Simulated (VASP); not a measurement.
# LaAl2Ag3 (P6/mmm) in VASP: further runs

Runs on LaAl2Ag3. Level: r2SCAN. Tasks: single point.

Everything below comes from runs of VASP 6.6.1. Logs are shortened: lines on timing, memory, paths and dates and some standing lists are left out, and cuts for length are marked.

### 1 The cell of the first run

Symmetry: P6/mmm, No. 191, hexagonal system. The conventional cell has a = 5.780 Å, b = 5.780 Å, c = 4.205 Å, α = 90.00°, β = 90.00°, γ = 120.00°. La (site symmetry 6/mmm) has 6 Al at 3.34 Å and 12 Ag at 3.57 Å and 2 La at 4.20 Å within 4.4 Å. Al (site symmetry -6m2) has 6 Ag at 2.68 Å and 3 Al at 3.34 Å and 3 La at 3.34 Å within 3.5 Å. Ag (site symmetry mmm) has 4 Al at 2.68 Å and 4 Ag at 2.89 Å and 4 La at 3.57 Å within 3.6 Å.

### 2 Single point, r2SCAN

The input, POSCAR:

```
LaAl2Ag3
1.0
    5.7799119117      0.0000000000      0.0000000000
   -2.8899559559      5.0055505472      0.0000000000
    0.0000000000      0.0000000000      4.2045318068
La Al Ag
1 2 3
Direct
    0.0000000000      0.0000000000      0.0000000000
    0.3333333333      0.6666666667      0.0000000000
    0.6666666667      0.3333333333      0.0000000000
    0.5000000000      0.0000000000      0.5000000000
    0.5000000000      0.5000000000      0.5000000000
    0.0000000000      0.5000000000      0.5000000000
```

The input, INCAR.step1:

```
PREC = Accurate ; ENCUT = 520
ISMEAR = -1 ; SIGMA = 0.1
LREAL = F ; LASPH = T
NELM = 100 ; NBANDS = 34
GGA = PE ; ALGO = Normal
EDIFF = 1E-4 ; LWAVE = T
LCHARG = F
```

The input, INCAR.step2:

```
PREC = Accurate ; ENCUT = 520
EDIFF = 1E-7 ; ISMEAR = -1
SIGMA = 0.1 ; LREAL = F
LASPH = T ; NELM = 100
ALGO = Normal ; ISIF = 2
LWAVE = F ; LCHARG = F
METAGGA = R2SCAN ; LMIXTAU = T
NBANDS = 34 ; ISTART = 1
```

The input, KPOINTS:

```
Automatic mesh
0
Gamma
  7 7 7
```

Potentials or basis: VASP PAW PBE potentials, release 64 (La, Al, Ag).

The run is started by

```console
> cat potpaw_PBE.64/La/POTCAR potpaw_PBE.64/Al/POTCAR potpaw_PBE.64/Ag/POTCAR > POTCAR
> cp INCAR.step1 INCAR
> mpirun -np 1 vasp_std > vasp.out
> cp INCAR.step2 INCAR
> mpirun -np 1 vasp_std > vasp.out
```

OUTCAR:

```text
PREC = Accurate
   ENCUT = 520
   EDIFF = 1E-7
   ISMEAR = -1
   LREAL = F
   LASPH = T
   NELM = 100
   ISIF = 2
   METAGGA = R2SCAN
   ISTART = 1

 ion  position               nearest neighbor table
   1  0.000  0.000  0.000-   2 3.34   3 3.34   3 3.34   2 3.34   3 3.34   2 3.34   4 3.57   4 3.57
                             4 3.57   4 3.57   5 3.57   5 3.57   5 3.57   5 3.57   6 3.57   6 3.57
   2  0.333  0.667  0.000-   6 2.68   6 2.68   4 2.68   4 2.68   5 2.68   5 2.68   3 3.34   1 3.34
                             3 3.34   1 3.34   1 3.34   3 3.34
   3  0.667  0.333  0.000-   6 2.68   6 2.68   4 2.68   4 2.68   5 2.68   5 2.68   2 3.34   1 3.34
                             2 3.34   1 3.34   1 3.34   2 3.34
   4  0.500  0.000  0.500-   2 2.68   3 2.68   2 2.68   3 2.68   6 2.89   6 2.89   5 2.89   5 2.89
                             1 3.57   1 3.57   1 3.57   1 3.57
   5  0.500  0.500  0.500-   2 2.68   3 2.68   2 2.68   3 2.68   6 2.89   6 2.89   4 2.89   4 2.89
                             1 3.57   1 3.57   1 3.57   1 3.57
   6  0.000  0.500  0.500-   2 2.68   3 2.68   2 2.68   3 2.68   5 2.89   5 2.89   4 2.89   4 2.89
                             1 3.57   1 3.57   1 3.57   1 3.57

  LATTYP: Found a hexagonal cell.
 ALAT       =     5.7799119117
 C/A-ratio  =     0.7274387345

  Lattice vectors:

 A1 = (   5.7799119117,   0.0000000000,   0.0000000000)
 A2 = (  -2.8899559559,   5.0055505472,   0.0000000000)
 A3 = (   0.0000000000,   0.0000000000,   4.2045318068)

Analysis of symmetry for initial positions (statically):
=====================================================================
 Subroutine PRICEL returns:
 Original cell was already a primitive cell.

 Routine SETGRP: Setting up the symmetry group for a
 hexagonal supercell.

 Subroutine GETGRP returns: Found 24 space group operations
 (whereof 24 operations were pure point group operations)
 out of a pool of 24 trial point group operations.

The static configuration has the point symmetry D_6h.

Analysis of symmetry for dynamics (positions and initial velocities):
=====================================================================
 Subroutine PRICEL returns:
 Original cell was already a primitive cell.

 Routine SETGRP: Setting up the symmetry group for a
 hexagonal supercell.

 Subroutine GETGRP returns: Found 24 space group operations
 (whereof 24 operations were pure point group operations)
 out of a pool of 24 trial point group operations.

The dynamic configuration has the point symmetry D_6h.

 Subroutine INISYM returns: Found 24 space group operations
 (whereof 24 operations are pure point group operations),
 and found     1 'primitive' translations

----------------------------------------------------------------------------------------

                                     Primitive cell

  volume of cell :     121.6440

  direct lattice vectors                    reciprocal lattice vectors
     5.779911912  0.000000000  0.000000000     0.173013017  0.099889112  0.000000000
    -2.889955956  5.005550547  0.000000000     0.000000000  0.199778224  0.000000000
     0.000000000  0.000000000  4.204531807     0.000000000  0.000000000  0.237838610

  length of vectors
     5.779911912  5.779911912  4.204531807     0.199778224  0.199778224  0.237838610

  position of ions in fractional coordinates (direct lattice)
     0.000000000  0.000000000  0.000000000
     0.333333333  0.666666667  0.000000000
     0.666666667  0.333333333  0.000000000
     0.500000000  0.000000000  0.500000000
     0.500000000  0.500000000  0.500000000
     0.000000000  0.500000000  0.500000000

  ion indices of the primitive-cell ions
   primitive index   ion index
                 1           1
                 2           2
                 3           3
                 4           4
                 5           5
                 6           6

----------------------------------------------------------------------------------------

 KPOINTS: Automatic mesh

Automatic generation of k-mesh.
 Grid dimensions read from file:
 generate k-points for:    7    7    7

 Generating k-lattice:

  Cartesian coordinates                     Fractional coordinates (reciprocal lattice)
     0.024716145  0.014269873  0.000000000     0.142857143  0.000000000  0.000000000
     0.000000000  0.028539746  0.000000000     0.000000000  0.142857143  0.000000000
     0.000000000  0.000000000  0.033976944     0.000000000  0.000000000  0.142857143

  Length of vectors
     0.028539746  0.028539746  0.033976944

  Shift w.r.t. Gamma in fractional coordinates (k-lattice)
     0.000000000  0.000000000  0.000000000

 Subroutine IBZKPT returns following result:
 ===========================================

 Found     32 irreducible k-points:

 Following reciprocal coordinates:
            Coordinates               Weight
  0.000000  0.000000  0.000000      1.000000
  0.142857  0.000000  0.000000      6.000000
  0.285714  0.000000  0.000000      6.000000
  0.428571  0.000000  0.000000      6.000000
  0.142857  0.142857  0.000000      6.000000
  0.285714  0.142857  0.000000     12.000000
[... 16 lines left out ...]
  0.428571  0.142857  0.285714     12.000000
  0.285714  0.285714  0.285714     12.000000
 [... further k-points ...]
   k-points           NKPTS =     32   k-points in BZ     NKDIM =     32   number of bands    NBANDS=     34
   number of dos      NEDOS =    301   number of ions     NIONS =      6
   total plane-waves  NPLWV =  73728
   dimension x,y,z NGX =    48 NGY =   48 NGZ =   32
   dimension x,y,z NGXF=    96 NGYF=   96 NGZF=   64
   ions per type =               1   2   3
   NGX,Y,Z   is equivalent  to a cutoff of  13.81, 13.81, 12.65 a.u.
   NGXF,Y,Z  is equivalent  to a cutoff of  27.61, 27.61, 25.31 a.u.
 SYSTEM =  unknown system
   PREC   = accura    normal or accurate (medium, high low for compatibility)
   ISTART =      1    job   : 0-new  1-cont  2-samecut
   ICHARG =      0    charge: 1-file 2-atom 10-const
   ISPIN  =      1    spin polarized calculation?
   LNONCOLLINEAR =      F non collinear calculations
   LSORBIT =      F    spin-orbit coupling
   LASPH  =      T    aspherical Exc in radial PAW
   ENCUT  =  520.0 eV  38.22 Ry    6.18 a.u.  10.75 10.75  7.82*2*pi/ulx,y,z
   NELM   =    100;   NELMIN=  2; NELMDL=  0     # of ELM steps
   EDIFF  = 0.1E-06   stopping-criterion for ELM
   LREAL  =      F    real-space projection
   EDIFFG = 0.1E-05   stopping-criterion for IOM
   NSW    =      0    number of steps for IOM
   IBRION =     -1    ionic relax: 0-MD 1-quasi-New 2-CG
   NFREE  =      0    steps in history (QN), initial steepest desc. (CG)
   ISIF   =      2    stress and relaxation
   ISYM   =      2    0-nonsym 1-usesym 2-fastsym
   POTIM  = 0.5000    time-step for ionic-motion
   TEBEG  =    0.0;   TEEND  =   0.0 temperature during run
   PSTRESS=    0.0 pullay stress
   NELECT =      50.0000    total number of electrons
   NUPDOWN=      -1.0000    fix difference up-down
   EMIN   =  10.00;   EMAX   =-10.00  energy-range for DOS
   EFERMI =   0.00;   METHOD = LEGACY
   ISMEAR =    -1;   SIGMA  =   0.10  broadening in eV -4-tet -1-fermi 0-gaus
   EFERMI_NEDOS =   21; number of points for ismear=-14 and -15
   IALGO  =     38    algorithm
   IMIX   =      4    mixing-type and parameters
     AMIX     =   0.40;   BMIX     =  1.00
     AMIX_MAG =   1.60;   BMIX_MAG =  1.00
  volume/ion in A,a.u.               =      20.27       136.82
  Fermi-wavevector in a.u.,A,eV,Ry     =   1.217217  2.300206 20.158619  1.481617
  Thomas-Fermi vector in A             =   2.352545
   LORBIT       =      0    0 simple, 1 ext, 2 COOP (PROOUT), +10 PAW based schemes
   METAGGA = R2SCAN    functional components
   LHFCALC =     F    Hartree Fock is set to
   AEXX    =    0.0000 exact exchange contribution
   IVDW    =     0    specifies the selected vdW correction
   LEPSILON=     F    determine dielectric tensor
   LRPA    =     F    only Hartree local field effects (RPA)
 non-spin polarized calculation
  energy-cutoff  :      520.00
  volume of cell :      121.64
 maximum number of plane-waves:      3297
 NGX is ok and might be reduce to    48
   NGX = 21   NGY = 21   NGZ = 15

 number of electron      50.0000002 magnetization

 Free energy of the ion-electron system (eV)
  ---------------------------------------------------
  ext. energy  EPLUGINS =         0.00000000
  ---------------------------------------------------
  free energy    TOTEN  =      -109.03002894 eV

  energy without entropy =     -108.91589459  energy(sigma->0) =     -108.97296177

 E-fermi :   8.2521     XC(G=0): -11.6165

 val. band max:        8.2309943609   @ k =   0.0000   0.0000   0.0000
 cond. band min:       8.2609919703   @ k =   0.2857   0.1429   0.0000
 fundamental gap:      0.0299976094
 Fermi energy:         8.2520687131

 k-point     1 :       0.0000    0.0000    0.0000
  band No.  band energies     occupation
      1     -26.0048      2.00000
      2      -9.3097      2.00000
      3      -9.3097      2.00000
      4      -9.1367      2.00000
      5      -1.0204      2.00000
      6       1.3851      2.00000
[... 26 lines left out ...]
     33      10.3702      0.00000
     34      10.5270      0.00000

 k-point     2 :       0.1429    0.0000    0.0000
  band No.  band energies     occupation
      1     -26.0047      2.00000
      2      -9.3199      2.00000
      3      -9.3122      2.00000
      4      -9.1372      2.00000
      5      -0.8786      2.00000
      6       1.4393      2.00000
[... 26 lines left out ...]
     33      10.3846      0.00000
     34      10.4954      0.00000
[... 775 lines left out ...]
     33      10.3541      0.00000
     34      10.4631      0.00000

 k-point    24 :       0.2857    0.2857    0.2857
  band No.  band energies     occupation
      1     -25.9944      2.00000
      2      -9.3248      2.00000
      3      -9.3149      2.00000
      4      -9.2973      2.00000
      5       0.7830      2.00000
      6       0.9293      2.00000
[... 26 lines left out ...]
     33      10.3795      0.00000
     34      10.4299      0.00000

 [... further k-points ...]

------------------------ aborting loop because EDIFF is reached ----------------------------------------

  FORCE on cell =-STRESS in cart. coord.  units (eV):
  Direction    XX          YY          ZZ          XY          YZ          ZX
  --------------------------------------------------------------------------------------
  -------------------------------------------------------------------------------------
  Total       -0.0552933     -0.0552933     -0.1295901      0.0000000     -0.0000000      0.0000000
  in kB       -0.7282700     -0.7282700     -1.7068359      0.0000000     -0.0000000      0.0000000
  external PRESSURE =      -1.0544586 kB  Pullay stress =       0.0000000 kB

 VOLUME and BASIS-vectors are now :
 -----------------------------------------------------------------------------
  energy-cutoff  :      520.00
  volume of cell :      121.64
      direct lattice vectors                 reciprocal lattice vectors
     5.779911912  0.000000000  0.000000000     0.173013017  0.099889112  0.000000000
    -2.889955956  5.005550547  0.000000000     0.000000000  0.199778224  0.000000000
     0.000000000  0.000000000  4.204531807     0.000000000  0.000000000  0.237838610

 POSITION                                       TOTAL-FORCE (eV/Angst)
 -----------------------------------------------------------------------------------
      0.00000      0.00000      0.00000        -0.000000      0.000000      0.000000
     -0.00000      3.33703      0.00000         0.000000     -0.000000      0.000000
      2.88996      1.66852      0.00000        -0.000000      0.000000      0.000000
      2.88996      0.00000      2.10227         0.000000      0.000000      0.000000
      1.44498      2.50278      2.10227        -0.000000      0.000000      0.000000
     -1.44498      2.50278      2.10227        -0.000000      0.000000      0.000000
 -----------------------------------------------------------------------------------
    total drift:                                0.000000     -0.000000     -0.000000

  FREE ENERGIE OF THE ION-ELECTRON SYSTEM (eV)
  ---------------------------------------------------
  free  energy   TOTEN  =      -109.0300289392 eV

  energy  without entropy=     -108.9158945922  energy(sigma->0) =     -108.97296177
```

Run time: 5.1 min. Hardware: 1 thread of Intel Xeon 6975P-C (Granite Rapids), shared host; peak memory 0.38 GiB.

Results:

* Free energy: -109.0300 eV
* Pressure: -0.1 GPa
* Band gap on the k mesh: zero (bands 25 and 26 overlap by 1.01 eV)

Stress tensor (GPa, compression positive):
```
-0.07  0.00  0.00
 0.00 -0.07  0.00
 0.00  0.00 -0.17
```

Caveat: the PAW data sets were made with another functional, which shifts forces and pressure a little; spin-orbit coupling is left out, which moves the levels of the heavy elements.

### 3 Single point, r2SCAN

This run uses another cell than the first one, of 19.06 Å³/atom.

POSCAR: that of step 2 with these lines changed.

```diff
@@ -2,5 +2,5 @@
 1.0
-    5.7799119117      0.0000000000      0.0000000000
-   -2.8899559559      5.0055505472      0.0000000000
-    0.0000000000      0.0000000000      4.2045318068
+    5.6619214177      0.0000000000      0.0000000000
+   -2.8309607089      4.9033677820      0.0000000000
+    0.0000000000      0.0000000000      4.1187009500
 La Al Ag
```

The input, INCAR.step1:

```
PREC = Accurate
ENCUT = 520
ISMEAR = -1
SIGMA = 0.1
LREAL = F
LASPH = T
NELM = 100
NBANDS = 34
GGA = PE
ALGO = Normal
EDIFF = 1E-4
LWAVE = T
LCHARG = F
```

The input, INCAR.step2:

```
PREC = Accurate
ENCUT = 520
EDIFF = 1E-6
ISMEAR = -1
SIGMA = 0.1
LREAL = F
LASPH = T
NELM = 100
ALGO = Normal
ISIF = 2
LWAVE = F
LCHARG = T
METAGGA = R2SCAN
LMIXTAU = T
LELF = T
LVHAR = T
NBANDS = 34
ISTART = 1
```

The input, KPOINTS:

```
Automatic mesh
0
Gamma
  7 7 8
```

Potentials or basis: VASP PAW PBE potentials, release 64 (La, Al, Ag).

The run is started by

```console
> cat potpaw_PBE.64/La/POTCAR potpaw_PBE.64/Al/POTCAR potpaw_PBE.64/Ag/POTCAR > POTCAR
> cp INCAR.step1 INCAR
> mpirun -np 1 vasp_std > vasp.out
> cp INCAR.step2 INCAR
> mpirun -np 1 vasp_std > vasp.out
```

Run time: 5.3 min. Hardware: 1 thread of Intel Xeon 6975P-C (Granite Rapids), shared host; peak memory 0.36 GiB.

It converged, with:

* Free energy: -108.9176 eV
* Pressure: 6.2 GPa
* Band gap on the k mesh: zero (bands 25 and 26 overlap by 1.17 eV)

Stress tensor (GPa, compression positive):
```
5.80 0.00 0.00
0.00 5.80 0.00
0.00 0.00 7.01
```

Levels at points of the mesh, in eV from the Fermi level:
| k point | band 23 | band 24 | band 25 | band 26 | band 27 | band 28 |
| --- | --- | --- | --- | --- | --- | --- |
| (0.00, 0.00, 0.00) | -1.39 | -0.68 | 0.04 | 0.04 | 0.34 | 2.04 |
| (0.00, 0.00, 0.50) | -2.73 | -1.80 | -0.88 | -0.88 | 0.82 | 1.64 |

Caveat: the cell stands under pressure; the PAW data sets were made with another functional, which shifts forces and pressure a little; spin-orbit coupling is left out, which moves the levels of the heavy elements.

### 4 Single point, r2SCAN

This run uses another cell than the first one, of 19.46 Å³/atom.

POSCAR: that of step 3 with these lines changed.

```diff
@@ -2,5 +2,5 @@
 1.0
-    5.6619214177      0.0000000000      0.0000000000
-   -2.8309607089      4.9033677820      0.0000000000
-    0.0000000000      0.0000000000      4.1187009500
+    5.7017954195      0.0000000000      0.0000000000
+   -2.8508977097      4.9378996805      0.0000000000
+    0.0000000000      0.0000000000      4.1477068400
 La Al Ag
```

The input, INCAR.step1:

```
ALGO = Normal ; EDIFF = 1E-4
ENCUT = 520 ; GGA = PE
ISMEAR = -1 ; LASPH = T
LCHARG = F ; LREAL = F
LWAVE = T ; NBANDS = 34
NELM = 100 ; PREC = Accurate
SIGMA = 0.1
```

The input, INCAR.step2:

```
ALGO = Normal ; EDIFF = 1E-7
ENCUT = 520 ; ISIF = 2
ISMEAR = -1 ; ISTART = 1
LASPH = T ; LCHARG = F
LMIXTAU = T ; LREAL = F
LWAVE = F ; METAGGA = R2SCAN
NBANDS = 34 ; NELM = 100
PREC = Accurate ; SIGMA = 0.1
```

The input, KPOINTS:

```
k-points
0
Gamma
  7 7 8
```

The run is started by

```console
> cat potpaw_PBE.64/La/POTCAR potpaw_PBE.64/Al/POTCAR potpaw_PBE.64/Ag/POTCAR > POTCAR
> cp INCAR.step1 INCAR
> mpirun -np 1 vasp_std > vasp.out
> cp INCAR.step2 INCAR
> mpirun -np 1 vasp_std > vasp.out
```

It took 6.7 min on 1 thread of Intel Xeon 6975P-C (Granite Rapids), shared host; peak memory 0.36 GiB.

The run converged. Its results:

- Free energy: -108.9940 eV
- Pressure: 3.8 GPa
- Band gap on the k mesh: zero (bands 25 and 26 overlap by 1.13 eV)

Stress tensor (GPa, compression positive):
```
3.53 0.00 0.00
0.00 3.53 0.00
0.00 0.00 4.44
```

Levels at points of the mesh, in eV from the Fermi level:
```csv
k point,band 23,band 24,band 25,band 26,band 27,band 28
"(0.00, 0.00, 0.00)",-1.40,-0.66,0.02,0.02,0.32,1.98
"(0.00, 0.00, 0.50)",-2.67,-1.76,-0.83,-0.83,0.72,1.59
```

Caveat: the cell stands under pressure; the PAW data sets were made with another functional, which shifts forces and pressure a little; spin-orbit coupling is left out, which moves the levels of the heavy elements.

[end of part 1 of 2]

The gap in the log of VASP goes by the Fermi energy; the results here count the filled bands.